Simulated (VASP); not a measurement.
# Lattice of LaNi2P2, functional by functional

Aim: relax LaNi2P2 at several levels of theory and compare the cells. The starting structure is a computed structure from the Materials Project. The first relaxation on each setting starts from this cell expanded by 3 % in volume.

Method: Kohn-Sham DFT with plane waves and PAW; PBEsol, LDA, PBE, PBEsol + D3(BJ), r2SCAN, r2SCAN + rVV10 and optB86b-vdW, in VASP 6.6.1.

## Step 1: Set-up

Symmetry: I4/mmm, No. 139, tetragonal system. Conventional cell: a = 3.997 Å, b = 3.997 Å, c = 9.635 Å, α = 90.00°, β = 90.00°, γ = 90.00°. Nearest to La lie 10 P at 3.11 to 3.52 Å and 8 Ni at 3.13 Å. Ni has 4 P at 2.29 Å and 4 Ni at 2.83 Å and 4 La at 3.13 Å nearest. Nearest to P lie 4 Ni at 2.29 Å and 1 P at 2.59 Å and 5 La at 3.11 to 3.52 Å. Farther neighbours are not listed.

## Step 2: Relaxation with PBEsol

PBEsol restores the gradient expansion of exchange and is tuned for the cells of solids. This run starts from the cell of an earlier relaxation, which isn't shown; the restart sets up the plane waves anew.

Input file INCAR:

```
SYSTEM = LaNi2P2
PREC = Accurate
ENCUT = 450
EDIFF = 1E-06
NELM = 150
ISMEAR = 1
SIGMA = 0.15
LREAL = .FALSE.
ALGO = Normal
GGA = PS
NBANDS = 29
ISPIN = 2
MAGMOM = 0 1 -1 0 0
LASPH = .TRUE.
LMAXMIX = 6
AMIX = 0.2
BMIX = 1E-04
AMIX_MAG = 0.8
BMIX_MAG = 1E-04
LORBIT = 11
LWAVE = .FALSE.
LCHARG = .FALSE.
KPAR = 8
IBRION = 2
NSW = 50
ISIF = 3
EDIFFG = -0.006
```

Input file POSCAR:

```
LaNi2P2
1.0
   -3.9639128287      0.0000000000      0.0000000000
    0.0000000000      3.9639128287      0.0000000000
    1.9819564143     -1.9819564143     -4.7463317631
La Ni P
1 2 2
Direct
    0.0000000000      0.0000000000      0.0000000000
    0.7500000000      0.2500000000      0.5000000000
    0.2500000000      0.7500000000      0.5000000000
    0.6304791121      0.6304791121      0.2609582242
    0.3695208879      0.3695208879      0.7390417758
```

Input file KPOINTS:

```
Automatic mesh
0
Gamma
8 8 8
0 0 0
```

Potentials, in the order of the species: La, Ni and P (PBE family, release 64).

The run is started by

```console
$ mpirun -np 8 vasp_std
```

The log of the run:

```text
[banner, memory and clock lines left out]
running    8 mpi-ranks, on    1 nodes
 distrk:  each k-point on    1 cores,    8 groups
 distr:  one band on    1 cores,    1 groups

 POSCAR found type information on POSCAR LaNiP
 POSCAR found :  3 types and       5 ions
|                                                                             |
|           W    W    AA    RRRRR   N    N  II  N    N   GGGG   !!!           |
|           W    W   A  A   R    R  NN   N  II  NN   N  G    G  !!!           |
|           W    W  A    A  R    R  N N  N  II  N N  N  G       !!!           |
|           W WW W  AAAAAA  RRRRR   N  N N  II  N  N N  G  GGG   !            |
|           WW  WW  A    A  R   R   N   NN  II  N   NN  G    G                |
|           W    W  A    A  R    R  N    N  II  N    N   GGGG   !!!           |
|                                                                             |
|     For optimal performance we recommend to set                             |
|       NCORE = 2 up to number-of-cores-per-socket                            |
|     NCORE specifies how many cores store one orbital (NPAR=cpu/NCORE).      |
|     This setting can greatly improve the performance of VASP for DFT.       |
|     The default, NCORE=1 might be grossly inefficient on modern             |
|     multi-core architectures or massively parallel machines. Do your        |
|     Unfortunately you need to use the default for GW and RPA                |
|     calculations (for HF NCORE is supported but not extensively tested      |
|     yet).                                                                   |
|                                                                             |

|                                                                             |
|               ----> ADVICE to this user running VASP <----                  |
|                                                                             |
|     You enforced a specific xc type in the INCAR file but a different       |
|     [... a line on the potential file left out ...]
|     I HOPE YOU KNOW WHAT YOU ARE DOING!                                     |
|                                                                             |

 LDA part: xc-table for (Slater+PW92), standard interpolation
 POSCAR, INCAR and KPOINTS ok, starting setup
 FFT: planning ... GRIDC
 FFT: planning ... GRID_SOFT
 FFT: planning ... GRID
 WAVECAR not read
 entering main loop
       N       E                     dE             d eps       ncg     rms          rms(c)
DAV:   1     0.283856970150E+03    0.28386E+03   -0.14651E+04  7180   0.181E+03
DAV:   2     0.611955873992E+01   -0.27774E+03   -0.25804E+03  7268   0.313E+02
DAV:   3    -0.354535284755E+02   -0.41573E+02   -0.38739E+02  8838   0.135E+02
DAV:   4    -0.392041688072E+02   -0.37506E+01   -0.36379E+01 12388   0.413E+01
DAV:   5    -0.393680566720E+02   -0.16389E+00   -0.16229E+00 10775   0.763E+00    0.279E+01
DAV:   6    -0.416052469249E+02   -0.22372E+01   -0.18360E+02 12270   0.155E+02    0.279E+01
DAV:   7    -0.353523711906E+02    0.62529E+01   -0.28117E+01 10747   0.788E+01    0.118E+01
DAV:   8    -0.345991613895E+02    0.75321E+00   -0.99263E+00 13440   0.305E+01    0.635E+00
DAV:   9    -0.346064900148E+02   -0.73286E-02   -0.19736E+00 12089   0.105E+01    0.245E+00
DAV:  10    -0.345757929808E+02    0.30697E-01   -0.17813E-01 12542   0.431E+00    0.145E+00
DAV:  11    -0.345597436718E+02    0.16049E-01   -0.67145E-02 12606   0.239E+00    0.694E-01
DAV:  12    -0.345577827823E+02    0.19609E-02   -0.15403E-02 13278   0.117E+00    0.359E-01
DAV:  13    -0.345578872904E+02   -0.10451E-03   -0.32350E-03 12929   0.477E-01    0.193E-01
DAV:  14    -0.345578972303E+02   -0.99399E-05   -0.81458E-04 12191   0.232E-01    0.104E-01
DAV:  15    -0.345580474296E+02   -0.15020E-03   -0.37760E-04 11315   0.120E-01    0.517E-02
DAV:  16    -0.345580793532E+02   -0.31924E-04   -0.16279E-04 13459   0.595E-02    0.333E-02
DAV:  17    -0.345580840213E+02   -0.46681E-05   -0.11086E-05 11448   0.210E-02    0.292E-02
DAV:  18    -0.345580954000E+02   -0.11379E-04   -0.16318E-04 11684   0.110E-01    0.133E-02
DAV:  19    -0.345580949387E+02    0.46132E-06   -0.17610E-05 12243   0.323E-02    0.927E-03
DAV:  20    -0.345580941500E+02    0.78863E-06   -0.20175E-06  9101   0.134E-02
   1 F= -.34558094E+02 E0= -.34557235E+02  d E =-.345581E+02  mag=     0.0000
[...]
2 F= -.34557968E+02 E0= -.34557098E+02  d E =0.126052E-03  mag=    -0.0000
[...]
3 F= -.34558088E+02 E0= -.34557224E+02  d E =0.644938E-05  mag=    -0.0000
[...]
4 F= -.34558100E+02 E0= -.34557237E+02  d E =-.543876E-05  mag=     0.0000
 curvature:  -0.15 expect dE=-0.679E-05 dE for cont linesearch -0.519E-05
 ZBRENT: bisectioning
 opt :   0.1494  next Energy=   -34.558110 (dE=-0.161E-04)
 bond charge predicted
       N       E                     dE             d eps       ncg     rms          rms(c)
DAV:   1    -0.345581740266E+02   -0.73833E-04   -0.10341E-03  8596   0.370E-01    0.772E-02
DAV:   2    -0.345581373590E+02    0.36668E-04   -0.64969E-04 11630   0.365E-01    0.390E-02
DAV:   3    -0.345581092904E+02    0.28069E-04   -0.12457E-04 11812   0.154E-01    0.187E-02
DAV:   4    -0.345581031079E+02    0.61825E-05   -0.37779E-05 11660   0.486E-02    0.814E-03
DAV:   5    -0.345581019923E+02    0.11156E-05   -0.52927E-06  9541   0.273E-02    0.424E-03
DAV:   6    -0.345581014352E+02    0.55713E-06   -0.20172E-06  5633   0.135E-02
   5 F= -.34558101E+02 E0= -.34557241E+02  d E =-.728513E-05  mag=     0.0000
 curvature:  -0.31 expect dE=-0.168E-05 dE for cont linesearch -0.242E-06
 trial: gam= 0.00000 g(F)=  0.185E-05 g(S)=  0.359E-05 ort =-0.127E-04 (trialstep = 0.830E+00)
 search vector abs. value=  0.544E-05
 reached required accuracy - stopping structural energy minimisation
```

The job ended after 91 s (8 MPI ranks of Intel Xeon Platinum 8488C (Sapphire Rapids), shared host; peak memory 2.9 GiB; 12 min of CPU time).

The logs omit lines about the potential files and the build; timing stands in the text.

From OUTCAR (step 2):

```text
ion  position               nearest neighbor table
   1  0.000  0.000  0.000-   4 3.06   5 3.06   4 3.06   4 3.06   5 3.06   5 3.06   4 3.06   5 3.06
                             3 3.09   2 3.09   3 3.09   2 3.09   2 3.09   2 3.09   3 3.09   3 3.09
   2  0.750  0.250  0.500-   4 2.28   5 2.28   5 2.28   4 2.28   3 2.80   3 2.80   3 2.80   3 2.80
                             1 3.09   1 3.09   1 3.09   1 3.09
   3  0.250  0.750  0.500-   4 2.28   5 2.28   5 2.28   4 2.28   2 2.80   2 2.80   2 2.80   2 2.80
                             1 3.09   1 3.09   1 3.09   1 3.09
   4  0.630  0.630  0.261-   2 2.28   3 2.28   3 2.28   2 2.28   5 2.48   1 3.06   1 3.06   1 3.06
                             1 3.06
   5  0.370  0.370  0.739-   2 2.28   3 2.28   3 2.28   2 2.28   4 2.48   1 3.06   1 3.06   1 3.06
                             1 3.06

  LATTYP: Found a body centered tetragonal cell.
 ALAT       =     3.9639128287
 C/A-ratio  =     2.3947710095

 Subroutine GETGRP returns: Found 16 space group operations
 (whereof 16 operations were pure point group operations)

The static configuration has the point symmetry D_4h.

 Found     59 irreducible k-points:

   k-points           NKPTS =     59   k-points in BZ     NKDIM =     59   number of bands    NBANDS=     29

   dimension x,y,z NGX =    28 NGY =   28 NGZ =   40
   dimension x,y,z NGXF=    56 NGYF=   56 NGZF=   80

   ENCUT  =  450.0 eV  33.07 Ry    5.75 a.u.   6.86  6.86  9.53*2*pi/ulx,y,z

   NELECT =      41.0000    total number of electrons

 k-points in reciprocal lattice and weights: Automatic mesh
   0.00000000  0.00000000  0.00000000       0.002
   0.12500000  0.00000000 -0.00000000       0.016
   0.25000000  0.00000000 -0.00000000       0.016
   0.37500000  0.00000000  0.00000000       0.016
   0.50000000  0.00000000 -0.00000000       0.008
   0.12500000  0.12500000 -0.00000000       0.016
   0.25000000  0.12500000  0.00000000       0.031
   0.37500000  0.12500000 -0.00000000       0.031
   0.50000000  0.12500000  0.00000000       0.031
[...]
0.12500000  0.12500000  0.37500000       0.008
   0.00000000  0.00000000  0.50000000       0.002

 average (electrostatic) potential at core
       1 -92.4562       2 -80.6495       3 -80.6495       4 -78.4108       5 -78.4108

 E-fermi :  10.6827

 spin component 1
 k-point     1 :       0.0000    0.0000    0.0000
  band No.  band energies     occupation
    ...
     16       8.9175      1.00000
     17       8.9175      1.00000
     18       9.0116      1.00000
     19       9.4878      1.00000
     20       9.7523      1.00000
     21      10.8897     -0.03246
     22      10.8897     -0.03246
     23      12.4897     -0.00000
     24      13.5198     -0.00000
     25      13.6995      0.00000
    ...

 k-point     2 :       0.1250    0.0000   -0.0000
  band No.  band energies     occupation
    ...
     16       8.8542      1.00000
     17       8.9048      1.00000
     18       8.9486      1.00000
     19       9.5582      1.00000
     20       9.8442      1.00000
     21      10.6827      0.49995
     22      11.0421     -0.00182
     23      12.7724     -0.00000
     24      13.5100     -0.00000
     25      13.7055      0.00000
    ...

 k-point     3 :       0.2500    0.0000   -0.0000
  band No.  band energies     occupation
    ...
     17       8.7291      1.00000
     18       8.8906      1.00000
     19       9.7210      1.00000
     20       9.9772      1.00000
     21      10.5346      1.02373
     22      11.6433     -0.00000
     23      12.8340     -0.00000
     24      13.4663     -0.00000
     25      13.4917     -0.00000
     26      13.6776     -0.00000
    ...

 k-point     4 :       0.3750    0.0000    0.0000
  band No.  band energies     occupation
    ...
     16       8.5055      1.00000
     17       8.5732      1.00000
     18       8.8823      1.00000
     19       9.8539      1.00000
     20      10.1471      1.00000
     21      10.9745     -0.00951
     22      12.0000     -0.00000
     23      12.6017     -0.00000
     24      13.1181     -0.00000
     25      13.3004     -0.00000
    ...

 k-point     5 :       0.5000    0.0000   -0.0000
  band No.  band energies     occupation
    ...
     15       8.3297      1.00000
     16       8.4114      1.00000
     17       8.5450      1.00000
     18       8.8723      1.00000
     19       9.7853      1.00000
     20      10.7870      0.04178
     21      11.1672     -0.00002
     22      11.3465     -0.00000
     23      12.7997     -0.00000
     24      13.0392     -0.00000
    ...

 k-point     6 :       0.1250    0.1250   -0.0000
  band No.  band energies     occupation
    ...
     17       8.8969      1.00000
     18       8.9871      1.00000
     19       9.7169      1.00000
     20       9.8743      1.00000
     21      10.4198      1.01631
     22      11.5516     -0.00000
     23      13.0386     -0.00000
     24      13.3510     -0.00000
     25      13.5800     -0.00000
     26      13.6752     -0.00000
    ...

  Total        0.0129979      0.0129979     -0.0058068      0.0000000      0.0000000     -0.0000000
  in kB        0.2793410      0.2793410     -0.1247961      0.0000000      0.0000000     -0.0000000
  external PRESSURE =       0.1446287 kB  Pullay stress =       0.0000000 kB

  energy-cutoff  :      450.00
  volume of cell :       74.55
      direct lattice vectors                 reciprocal lattice vectors
    -3.963468929  0.000000000  0.000000000    -0.252304236  0.000000000 -0.105359022
     0.000000000  3.963468929  0.000000000    -0.000000000  0.252304236 -0.105359022
     1.981734464 -1.981734464 -4.745678070    -0.000000000  0.000000000 -0.210718044

 POSITION                                       TOTAL-FORCE (eV/Angst)
 -----------------------------------------------------------------------------------
     -0.00000      0.00000     -0.00000         0.000000     -0.000000      0.000000
     -1.98173      0.00000     -2.37284        -0.000000     -0.000000      0.000000
     -0.00000      1.98173     -2.37284         0.000000      0.000000     -0.000000
     -1.98173      1.98173     -1.23840         0.000000     -0.000000      0.004379
     -0.00000      0.00000     -3.50728        -0.000000      0.000000     -0.004379
 -----------------------------------------------------------------------------------
    total drift:                               -0.000000      0.000000     -0.000000

  FREE ENERGIE OF THE ION-ELECTRON SYSTEM (eV)
  ---------------------------------------------------
  free  energy   TOTEN  =       -34.5581014352 eV

  energy  without entropy=      -34.5555194620  energy(sigma->0) =      -34.55724078

 reached required accuracy - stopping structural energy minimisation

 total charge
# of ion       s       p       d       f       tot
--------------------------------------------------
    1        2.034   5.640   0.844   0.179   8.698
    2        0.464   0.570   8.489   0.000   9.523
    3        0.464   0.570   8.489   0.000   9.523
    4        1.008   1.439   0.000   0.000   2.447
    5        1.008   1.439   0.000   0.000   2.447
--------------------------------------------------
tot          4.977   9.657  17.823   0.179  32.637

 magnetization (x)
# of ion       s       p       d       f       tot
--------------------------------------------------
    1        0.000   0.000   0.000   0.000   0.000
    2       -0.000  -0.000  -0.000   0.000  -0.000
    3        0.000   0.000   0.000   0.000   0.000
    4        0.000   0.000   0.000   0.000   0.000
    5        0.000   0.000   0.000   0.000   0.000
--------------------------------------------------
tot          0.000   0.000   0.000   0.000   0.000

[... 1 further part left out ...]
```

CONTCAR:

```
LaNi2P2
   1.00000000000000
    -3.9634689289690628    0.0000000000000000    0.0000000000000058
     0.0000000000000000    3.9634689289690628    0.0000000000000058
     1.9817344644345440   -1.9817344644345440   -4.7456780698684051
  La              Ni              P
     1     2     2
Direct
     0.0000000000000000    0.0000000000000000    0.0000000000000000
     0.7500000000000000    0.2500000000000000    0.5000000000000000
     0.2500000000000000    0.7500000000000000    0.5000000000000000
     0.6304765392990114    0.6304765392990114    0.2609530785980300
     0.3695234607009886    0.3695234607009886    0.7390469214019700
```

The moments of the start collapse, so the state is non-magnetic; other starts or orders were not tried. The PAW data sets were made with PBE, which is usual practice but a small mismatch for other functionals. The run keeps the 16 symmetry operations of its start, so it cannot find a distortion of lower symmetry.

With PBEsol the relaxed cell holds 14.910 Å³ an atom, -3.14 % against the starting cell, with a = 3.963 Å and c = 9.491 Å.

## Step 3: Relaxation with LDA

LDA, the lowest rung, knows the local density alone. This run starts from the cell of an earlier relaxation, which isn't shown; the restart sets up the plane waves anew.

Changes to INCAR since step 2:

```diff
@@ -9,3 +9,3 @@
 ALGO = Normal
-GGA = PS
+GGA = CA
 NBANDS = 29
```

Input file POSCAR:

```
LaNi2P2
1.0
   -3.9377497449      0.0000000000      0.0000000000
    0.0000000000      3.9377497449      0.0000000000
    1.9688748725     -1.9688748725     -4.7038999024
La Ni P
1 2 2
Direct
    0.0000000000      0.0000000000      0.0000000000
    0.7500000000      0.2500000000      0.5000000000
    0.2500000000      0.7500000000      0.5000000000
    0.6310182472      0.6310182472      0.2620364944
    0.3689817528      0.3689817528      0.7379635056
```

KPOINTS is that of step 2.

The projector-augmented-wave data sets are La, Ni and P (LDA family, release 64).

The run is started by

```console
$ mpirun -np 8 vasp_std
```

The log of the run:

```text
[banner, memory and clock lines left out]
running    8 mpi-ranks, on    1 nodes
[...]
[... a notice as in an earlier step ...]

 LDA part: xc-table for (Slater(with rela. corr.)+CA(PZ))
 , standard interpolation
 POSCAR, INCAR and KPOINTS ok, starting setup
[...]
entering main loop
       N       E                     dE             d eps       ncg     rms          rms(c)
DAV:   1     0.281765776611E+03    0.28177E+03   -0.14622E+04  7212   0.184E+03
DAV:   2     0.447393733653E+01   -0.27729E+03   -0.25764E+03  7321   0.316E+02
DAV:   3    -0.367957163339E+02   -0.41270E+02   -0.38449E+02  8867   0.135E+02
DAV:   4    -0.404087309716E+02   -0.36130E+01   -0.34891E+01 12372   0.409E+01
[...]
DAV:  16    -0.363445850636E+02    0.99269E-06   -0.16364E-05 11308   0.364E-02    0.132E-02
DAV:  17    -0.363445822518E+02    0.28118E-05   -0.95123E-06 11392   0.278E-02    0.842E-03
DAV:  18    -0.363445816656E+02    0.58625E-06   -0.43551E-06  9342   0.224E-02
   1 F= -.36344582E+02 E0= -.36343701E+02  d E =-.363446E+02  mag=    -0.0000
[... from here on, the cycles between the ionic steps are left out ...]
   2 F= -.36344578E+02 E0= -.36343684E+02  d E =0.337881E-05  mag=    -0.0000
   3 F= -.36344588E+02 E0= -.36343701E+02  d E =-.672890E-05  mag=     0.0000
   4 F= -.36344588E+02 E0= -.36343703E+02  d E =-.644112E-05  mag=    -0.0000
   5 F= -.36344588E+02 E0= -.36343703E+02  d E =-.652619E-05  mag=    -0.0000
   6 F= -.36344588E+02 E0= -.36343703E+02  d E =-.652161E-05  mag=    -0.0000
   7 F= -.36344588E+02 E0= -.36343703E+02  d E =-.616349E-05  mag=    -0.0000
   8 F= -.36344588E+02 E0= -.36343703E+02  d E =-.619377E-05  mag=     0.0000
   9 F= -.36344593E+02 E0= -.36343703E+02  d E =-.485315E-05  mag=     0.0000
  10 F= -.36344586E+02 E0= -.36343678E+02  d E =0.140037E-05  mag=    -0.0000
  11 F= -.36344592E+02 E0= -.36343692E+02  d E =-.411894E-05  mag=    -0.0000
[...]
reached required accuracy - stopping structural energy minimisation
```

Run time: 1.7 min. Hardware: 8 MPI ranks; peak memory 2.7 GiB; 14 min of CPU time.

From OUTCAR (step 3):

```text
  Total       -0.0028757     -0.0028757     -0.0100679      0.0000000     -0.0000000      0.0000000
  in kB       -0.0631854     -0.0631854     -0.2212130      0.0000000     -0.0000000      0.0000000
  external PRESSURE =      -0.1158613 kB  Pullay stress =       0.0000000 kB

 POSITION                                       TOTAL-FORCE (eV/Angst)
 -----------------------------------------------------------------------------------
     -0.00000     -0.00000     -0.00000         0.000000     -0.000000      0.000000
     -1.96838     -0.00000     -2.35251        -0.000000      0.000000      0.000000
      0.00000      1.96838     -2.35251        -0.000000      0.000000     -0.000000
     -1.96838      1.96838     -1.23209         0.000000     -0.000000     -0.001796
      0.00000     -0.00000     -3.47293        -0.000000      0.000000      0.001796
 -----------------------------------------------------------------------------------
    total drift:                               -0.000000      0.000000      0.000000

  FREE ENERGIE OF THE ION-ELECTRON SYSTEM (eV)
  ---------------------------------------------------
  free  energy   TOTEN  =       -36.3445919783 eV

  energy  without entropy=      -36.3418915676  energy(sigma->0) =      -36.34369184

 magnetization (x)
# of ion       s       p       d       f       tot
--------------------------------------------------
    1        0.000   0.000   0.000   0.000   0.000
    2       -0.000  -0.000   0.000   0.000   0.000
    3        0.000   0.000  -0.000   0.000  -0.000
    4        0.000   0.000   0.000   0.000   0.000
    5        0.000   0.000   0.000   0.000   0.000
--------------------------------------------------
tot          0.000   0.000   0.000   0.000   0.000

[... 2 parts as in an earlier step ...]

[... 2 further parts left out ...]
[key lines of the parts left out:]
E-fermi :  10.9266
```

Logs of long relaxations may skip ionic steps without a mark.

With LDA the relaxed cell holds 14.584 Å³ an atom, -5.26 % against the starting cell, with a = 3.937 Å and c = 9.410 Å. That is -2.19 % from PBEsol.

(Continued in part 2 of 3.)

[Lines on the potential files, build, host, timing and source positions are cut from VASP's logs without a mark.]

[Logs are printed without paths, hosts, clocks, repeated set-up lines and the standing remarks that a program may print on its own settings, such as how far it seeks lower states.]

[Hosts, paths, dates, database ids (printed as entryN), source tags and the programs' standing remarks are cut or masked in the printed files.]
